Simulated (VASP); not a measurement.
# LaC2 (Immm) in VASP: single point with PBEsol

Aim: the single point of LaC2 with PBEsol.

Everything below comes from runs of VASP 6.6.1. Logs are shortened: lines on timing, memory, paths and dates and some standing lists are left out, and cuts for length are marked.

## (1) The cell of the first run

Symmetry: Immm, No. 71, orthorhombic system. Conventional cell: a = 3.998 Å, b = 4.870 Å, c = 5.441 Å, α = 90.00°, β = 90.00°, γ = 90.00°. Within 3.5 Å of La (site symmetry mmm) lie 8 C at 2.68 to 2.80 Å. C (site symmetry m2m) has 1 C at 1.30 Å within 1.7 Å.

## (2) Single point, PBEsol

Input file INCAR:

```
SYSTEM = LaC2
  PREC = Accurate
  ENCUT = 520
  EDIFF = 1E-6
  ISMEAR = 0
  SIGMA = 0.15
  LREAL = .FALSE.
  LASPH = .TRUE.
  NELM = 80
  ALGO = Normal
  ISIF = 2
  LWAVE = .FALSE.
  LCHARG = .FALSE.
  GGA = PS
  NBANDS = 16
```

Input file KPOINTS:

```
regular mesh
0
G
  6 7 7
  0 0 0
```

Input file POSCAR:

```
LaC2
1.0
   -1.9991050000      2.4350450000      2.7205670000
    1.9991050000     -2.4350450000      2.7205670000
    1.9991050000      2.4350450000     -2.7205670000
La C
1 2
Direct
    0.0000000000      0.0000000000      0.0000000000
    0.6332160000      0.5000000000      0.1332160000
    0.3667840000      0.5000000000      0.8667840000
```

Potentials or basis: VASP PAW PBE potentials, release 64 (La, C).

The run is started by

```sh
cat potpaw_PBE.64/La/POTCAR potpaw_PBE.64/C/POTCAR > POTCAR
mpirun -np 1 vasp_std > vasp.out
```

OUTCAR:

```text
SYSTEM = LaC2
   PREC = Accurate
   ENCUT = 520
   EDIFF = 1E-6
   ISMEAR = 0
   LREAL = .FALSE.
   LASPH = .TRUE.
   NELM = 80
   ISIF = 2
   GGA = PS

 ion  position               nearest neighbor table
   1  0.000  0.000  0.000-   3 2.68   2 2.68   3 2.68   2 2.68   2 2.80   2 2.80   3 2.80   3 2.80

   2  0.633  0.500  0.133-   3 1.30   1 2.68   1 2.68   1 2.80   1 2.80
   3  0.367  0.500  0.867-   2 1.30   1 2.68   1 2.68   1 2.80   1 2.80

  LATTYP: Found a body centered orthorhombic cell.
 ALAT       =     3.9982100000
 B/A-ratio  =     1.2180675852
 C/A-ratio  =     1.3608924994

  Lattice vectors:

 A1 = (  -1.9991050000,   2.4350450000,   2.7205670000)
 A2 = (   1.9991050000,  -2.4350450000,   2.7205670000)
 A3 = (   1.9991050000,   2.4350450000,  -2.7205670000)

Analysis of symmetry for initial positions (statically):
=====================================================================
 Subroutine PRICEL returns:
 Original cell was already a primitive cell.

 Routine SETGRP: Setting up the symmetry group for a
 body centered orthorhombic supercell.

 Subroutine GETGRP returns: Found  8 space group operations
 (whereof  8 operations were pure point group operations)
 out of a pool of  8 trial point group operations.

The static configuration has the point symmetry D_2h.

Analysis of symmetry for dynamics (positions and initial velocities):
=====================================================================
 Subroutine PRICEL returns:
 Original cell was already a primitive cell.

 Routine SETGRP: Setting up the symmetry group for a
 body centered orthorhombic supercell.

 Subroutine GETGRP returns: Found  8 space group operations
 (whereof  8 operations were pure point group operations)
 out of a pool of  8 trial point group operations.

The dynamic configuration has the point symmetry D_2h.

 Subroutine INISYM returns: Found  8 space group operations
 (whereof  8 operations are pure point group operations),
 and found     1 'primitive' translations

----------------------------------------------------------------------------------------

                                     Primitive cell

  volume of cell :      52.9739

  direct lattice vectors                    reciprocal lattice vectors
    -1.999105000  2.435045000  2.720567000     0.000000000  0.205335014  0.183785218
     1.999105000 -2.435045000  2.720567000     0.250111925  0.000000000  0.183785218
     1.999105000  2.435045000 -2.720567000     0.250111925  0.205335014  0.000000000

  length of vectors
     4.162613332  4.162613332  4.162613332     0.275571179  0.310375549  0.323602292

[... 107 lines left out ...]
   NSW    =      0    number of steps for IOM
   IBRION =     -1    ionic relax: 0-MD 1-quasi-New 2-CG
   NFREE  =      0    steps in history (QN), initial steepest desc. (CG)
   ISIF   =      2    stress and relaxation
   ISYM   =      2    0-nonsym 1-usesym 2-fastsym
   POTIM  = 0.5000    time-step for ionic-motion
   TEBEG  =    0.0;   TEEND  =   0.0 temperature during run
   PSTRESS=    0.0 pullay stress
   NELECT =      19.0000    total number of electrons
   NUPDOWN=      -1.0000    fix difference up-down
   EMIN   =  10.00;   EMAX   =-10.00  energy-range for DOS
   EFERMI =   0.00;   METHOD = LEGACY
   ISMEAR =     0;   SIGMA  =   0.15  broadening in eV -4-tet -1-fermi 0-gaus
   EFERMI_NEDOS =   21; number of points for ismear=-14 and -15
   IALGO  =     38    algorithm
   IMIX   =      4    mixing-type and parameters
     AMIX     =   0.40;   BMIX     =  1.00
     AMIX_MAG =   1.60;   BMIX_MAG =  1.00
  volume/ion in A,a.u.               =      17.66       119.16
  Fermi-wavevector in a.u.,A,eV,Ry     =   1.163158  2.198050 18.407817  1.352936
  Thomas-Fermi vector in A             =   2.299711
   LORBIT       =      0    0 simple, 1 ext, 2 COOP (PROOUT), +10 PAW based schemes
   GGA     = PS    functional components
   LHFCALC =     F    Hartree Fock is set to
   AEXX    =    0.0000 exact exchange contribution
   IVDW    =     0    specifies the selected vdW correction
   LEPSILON=     F    determine dielectric tensor
   LRPA    =     F    only Hartree local field effects (RPA)
 non-spin polarized calculation
 Gauss-broadening in eV      SIGMA  =   0.15
  energy-cutoff  :      520.00
  volume of cell :       52.97
 maximum number of plane-waves:      1442
   NGX = 15   NGY = 15   NGZ = 15

 number of electron      18.9999999 magnetization

 Free energy of the ion-electron system (eV)
  ---------------------------------------------------
  ext. energy  EPLUGINS =         0.00000000
  ---------------------------------------------------
  free energy    TOTEN  =       -24.81450893 eV

  energy without entropy =      -24.80432887  energy(sigma->0) =      -24.80941890

 E-fermi :   7.0856     XC(G=0): -10.1445

 val. band max:        7.0855624239   @ k =   0.1667   0.0000  -0.0000
 cond. band min:       7.0865899814   @ k =   0.3333   0.0000   0.0000
 fundamental gap:      0.0010275576
 Fermi energy:         7.0856131575

 k-point     1 :       0.0000    0.0000    0.0000
  band No.  band energies     occupation
      1     -25.5590      2.00000
      2      -9.2166      2.00000
      3      -9.0903      2.00000
      4      -8.9852      2.00000
      5      -7.7140      2.00000
      6       1.6933      2.00000
[... 433 lines left out ...]
      3      -9.1629      2.00000
      4      -9.1387      2.00000
      5      -7.0944      2.00000
      6       0.5450      2.00000
[... 8 lines left out ...]
     15       9.3937      0.00000
     16       9.6591      0.00000

 [... further k-points ...]

------------------------ aborting loop because EDIFF is reached ----------------------------------------

  FORCE on cell =-STRESS in cart. coord.  units (eV):
  Direction    XX          YY          ZZ          XY          YZ          ZX
  --------------------------------------------------------------------------------------
  -------------------------------------------------------------------------------------
  Total       -0.8597733     -0.8715288     -1.3134374      0.0000000      0.0000000      0.0000000
  in kB      -26.0035437    -26.3590840    -39.7244539      0.0000000      0.0000000      0.0000000
  external PRESSURE =     -30.6956939 kB  Pullay stress =       0.0000000 kB

 VOLUME and BASIS-vectors are now :
 -----------------------------------------------------------------------------
  energy-cutoff  :      520.00
  volume of cell :       52.97
      direct lattice vectors                 reciprocal lattice vectors
    -1.999105000  2.435045000  2.720567000     0.000000000  0.205335014  0.183785218
     1.999105000 -2.435045000  2.720567000     0.250111925  0.000000000  0.183785218
     1.999105000  2.435045000 -2.720567000     0.250111925  0.205335014  0.000000000

 POSITION                                       TOTAL-FORCE (eV/Angst)
 -----------------------------------------------------------------------------------
      0.00000      0.00000      0.00000         0.000000     -0.000000      0.000000
      0.00000      0.64877      2.72057         0.000000      0.089958      0.000000
      1.99910      1.78627      0.00000         0.000000     -0.089958     -0.000000
 -----------------------------------------------------------------------------------
    total drift:                               -0.000000      0.000000      0.000000

  FREE ENERGIE OF THE ION-ELECTRON SYSTEM (eV)
  ---------------------------------------------------
  free  energy   TOTEN  =       -24.8145089284 eV

  energy  without entropy=      -24.8043288705  energy(sigma->0) =      -24.80941890
```

It took 3.1 min on 1 thread of Intel Xeon 8259CL, shared host; peak memory 0.3 GiB.

What came out:

```
Free energy            : -24.8145 eV
Pressure               : -3.1 GPa
Largest force          : 0.090 eV/Å
Band gap on the k mesh : zero (an odd number of electrons rules out a gap without spin polarisation)
```

Forces in eV/Å, atoms in the order of the input:
```
La   0.000  0.000  0.000
C    0.000  0.090  0.000
C    0.000 -0.090  0.000
```

Levels at points of the mesh, in eV from the Fermi level:
| k point | band 7 | band 8 | band 9 | band 10 | band 11 | band 12 |
| --- | --- | --- | --- | --- | --- | --- |
| (0.00, 0.00, 0.00) | -4.85 | -3.45 | -3.16 | -1.68 | -0.67 | 1.75 |
| (0.50, 0.00, 0.00) | -4.88 | -4.48 | -2.61 | 0.75 | 1.60 | 1.71 |

Caveat: the cell stands under tension; the PAW data sets were made with another functional, which shifts forces and pressure a little; spin-orbit coupling is left out, which moves the levels of the heavy elements.
